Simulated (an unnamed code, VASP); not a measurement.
# Cross-check of Li2O between VASP and the unnamed code, part 2 of 2

One calculation is typed for both programs; each brings its own data sets and cutoff. How far apart do they land?

VASP 6.6.1 and the unnamed code.

So far. Step 3 (unnamed code: single point, PBE): The run ends at a pressure of 3.53 GPa.

## Step 6: VASP: single point, r2SCAN

Level of this step: r2SCAN; plane waves and PAW (O_GW, Li_GW) (VASP).

A single point gives forces, pressure and levels at one fixed geometry, so differences don't come from the geometry; what else differs is listed under the comparison. The cell compared in this pair holds 25.96 Å³, against 23.76 Å³ for the pair before.

Contents of INCAR:

```
SYSTEM = Li2O
PREC = Accurate
ENCUT = 560
EDIFF = 1E-06
NELM = 100
ISMEAR = 0
SIGMA = 0.05
LREAL = .FALSE.
ALGO = Normal
METAGGA = R2SCAN
LASPH = .TRUE.
NBANDS = 10
LWAVE = .FALSE.
LCHARG = .FALSE.
KPAR = 8
```

Contents of POSCAR:

```
Li2O
1.0
    0.0000000000      2.3502075557      2.3502075557
    2.3502075557      0.0000000000      2.3502075557
    2.3502075557      2.3502075557      0.0000000000
O Li
1 2
Direct
    0.0000000000      0.0000000000      0.0000000000
    0.7500000000      0.7500000000      0.7500000000
    0.2500000000      0.2500000000      0.2500000000
```

Contents of KPOINTS:

```
Automatic mesh
0
Gamma
4 4 4
0 0 0
```

Potentials, in the order of the species: O_GW and Li_GW (PBE family, release 64).

Run with:

```
> mpirun -np 8 vasp_std
```

Numbers of over 12 decimals in the logs are rounded to 6 here.

What it wrote:

```text
[banner, memory and clock lines left out]
running    8 mpi-ranks, on    1 nodes
[...]
[... a notice as in an earlier step ...]

|                                                                             |
|               ----> ADVICE to this user running VASP <----                  |
|                                                                             |
|     You enforced a specific xc type in the INCAR file but a different       |
|     [... a line on the potential file left out ...]
|     I HOPE YOU KNOW WHAT YOU ARE DOING!                                     |
|                                                                             |

 LDA part: xc-table for (None), standard interpolation
 POSCAR, INCAR and KPOINTS ok, starting setup
[...]
entering main loop
       N       E                     dE             d eps       ncg     rms          rms(c)
DAV:   1     0.230599808842E+02    0.23060E+02   -0.39346E+03   160   0.763E+02
DAV:   2    -0.188006934625E+02   -0.41861E+02   -0.38364E+02   188   0.200E+02
DAV:   3    -0.205881501082E+02   -0.17875E+01   -0.17812E+01   196   0.362E+01
DAV:   4    -0.206105584115E+02   -0.22408E-01   -0.22405E-01   194   0.442E+00
[...]
DAV:  11    -0.166003836743E+02    0.55918E-04   -0.11644E-04   170   0.149E-01    0.243E-02
DAV:  12    -0.166003745870E+02    0.90873E-05   -0.46339E-05   230   0.764E-02    0.462E-03
DAV:  13    -0.166003736651E+02    0.92192E-06   -0.20620E-06   164   0.179E-02
   1 F= -.16600374E+02 E0= -.16600374E+02  d E =-.172951E-15
```

From OUTCAR (step 6):

```text
  Total       -0.8585728     -0.8585728     -0.8585728     -0.0000000      0.0000000      0.0000000
  in kB      -52.9833086    -52.9833086    -52.9833086     -0.0000000      0.0000000      0.0000000
  external PRESSURE =     -52.9833086 kB  Pullay stress =       0.0000000 kB

 POSITION                                       TOTAL-FORCE (eV/Angst)
 -----------------------------------------------------------------------------------
      0.00000      0.00000      0.00000         0.000000     -0.000000      0.000000
      3.52531      3.52531      3.52531        -0.000000     -0.000000     -0.000000
      1.17510      1.17510      1.17510         0.000000      0.000000      0.000000
 -----------------------------------------------------------------------------------
    total drift:                                0.000000     -0.000000     -0.000000

  FREE ENERGIE OF THE ION-ELECTRON SYSTEM (eV)
  ---------------------------------------------------
  free  energy   TOTEN  =       -16.6003736651 eV

  energy  without entropy=      -16.6003736651  energy(sigma->0) =      -16.60037367

[... 1 part as in an earlier step ...]

[... 2 further parts left out ...]
[key lines of the parts left out:]
E-fermi :  -2.4625
```

The run ends at a pressure of -5.30 GPa.

## Step 7: unnamed code: single point, r2SCAN

The same cell, functional, mesh and smearing now go to the unnamed code, which takes its cutoff from its data sets.

Contents of input.yaml:

```yaml
crystal:
  lattice:
    - [0.0, 2.3502075557, 2.3502075557]
    - [2.3502075557, 0.0, 2.3502075557]
    - [2.3502075557, 2.3502075557, 0.0]
  atoms:
    - { symbol: O, position: [0.0, 0.0, 0.0] }
    - { symbol: Li, position: [0.75, 0.75, 0.75] }
    - { symbol: Li, position: [0.25, 0.25, 0.25] }
hamiltonian:
  xc: r2scan
  pseudopotentials: { kind: paw }
kpoints:
  mp_grid: { grid: [4, 4, 4] }
scf:
  occupations: { method: gaussian, width: 0.05 }
  n_extra_bands: 4
output:
  forces: true
  stress: true
  eigenvalues: true
  write_density: true
  write_potential: true
  elf: true
  volumetric_format: npy
```

Run with:

```
> dft run input.yaml --threads 2 --pin off --max-ram 4608MiB --backend cpu --events-out ev --progress --plain --runs-dir out
```

What it wrote:

```text
[...]
Crystal: 3 atoms, lattice volume = 25.963 Å³
Basis set: ecut = 500 eV, 645 PW (Γ), exchange–correlation on 100×100×100 points (64 copies of the dense FFT grid, shifted against one another)
Bands: 10, of which v1, the nominal top of the filled ones, is band 6 counted from 1 (5 counted from 0)
Symmetry: 48 space group operations
[...]
k-points: 8 of 64
[...]
Free energy (F): -982.152728 eV
[...]
Internal energy: -982.152728 eV  (E = F + TS)
E sigma→0 (E₀):  -982.152728 eV
Fermi energy:    4.977764 eV
[...]
--- Stress (GPa, compression-positive) ---
       -6.113025       0.000000      -0.000000
        0.000000      -6.113025       0.000000
        0.000000      -0.000000      -6.113025
  P = ⅓ Tr σ = -6.1130 GPa (-61.130 kbar)
--- Band table (eV; the first three rows and the last of 8) ---
[...]
[key lines of the parts left out:]
SCF converged after 6 iterations
```

Elapsed: 1.4 s, on 2 threads of Arm Neoverse N1, shared host; peak memory 0.31 GiB.

The run ends at a pressure of -6.11 GPa.

## Step 8: Differences

What differs besides the data sets and the points named for the pairs above, as far as they apply: VASP keeps PBE cores, the unnamed code makes them for the functional; the cutoff is 500 eV in the unnamed code and 560 eV in VASP. Total energies have different zeros and are not compared.

Compared:

| quantity | unnamed code | VASP | difference |
| --- | --- | --- | --- |
| gap on the k mesh (eV) | 5.571 | 5.565 | +0.006 |

## Step 9: Looking for the cause

An all-electron run, which needs no data sets, serves as referee.

```
                              run  difference in gap on the k mesh (eV)
                         as above                                0.0065
The unnamed code's all-electron LAPW method                                0.0077
```

The further unnamed-code run took 3.7 s on 2 threads of Arm Neoverse N1, shared host.

## Step 10: What came out

- difference in gap on the k mesh (single point, PBE): 0.0047 eV
- difference in gap on the k mesh (single point, r2SCAN): 0.0065 eV

What this shows: The difference in gap on the k mesh is 0.0065 eV (single point, r2SCAN), within the 0.08 eV picked in this series as the mark of a large difference. For single point, PBE: with the unnamed code's larger PAW set (cutoff 900 eV) the difference in gap on the k mesh shrinks in size, from 0.0047 to 1.8e-4 eV. The all-electron run, which needs no data set, lies 5.0e-4 eV from VASP and 0.0042 eV from the unnamed code's PAW result, so it sides with VASP. For single point, r2SCAN: no further run halves the difference in gap on the k mesh; only the unnamed code's side was varied. The all-electron run, which needs no data set, lies 0.0077 eV from VASP and 0.0012 eV from the unnamed code's PAW result, so it sides with the unnamed code. How closely two codes agree says nothing of how well the functional describes the real material.

[Lines on the potential files, build, host, timing and source positions are cut from VASP's logs without a mark.]

[Logs are printed without paths, hosts, clocks, repeated set-up lines and the standing remarks that a program may print on its own settings, such as how far it seeks lower states.]

[Hosts, paths, dates, database ids (printed as entryN), source tags and the programs' standing remarks are cut or masked in the printed files.]
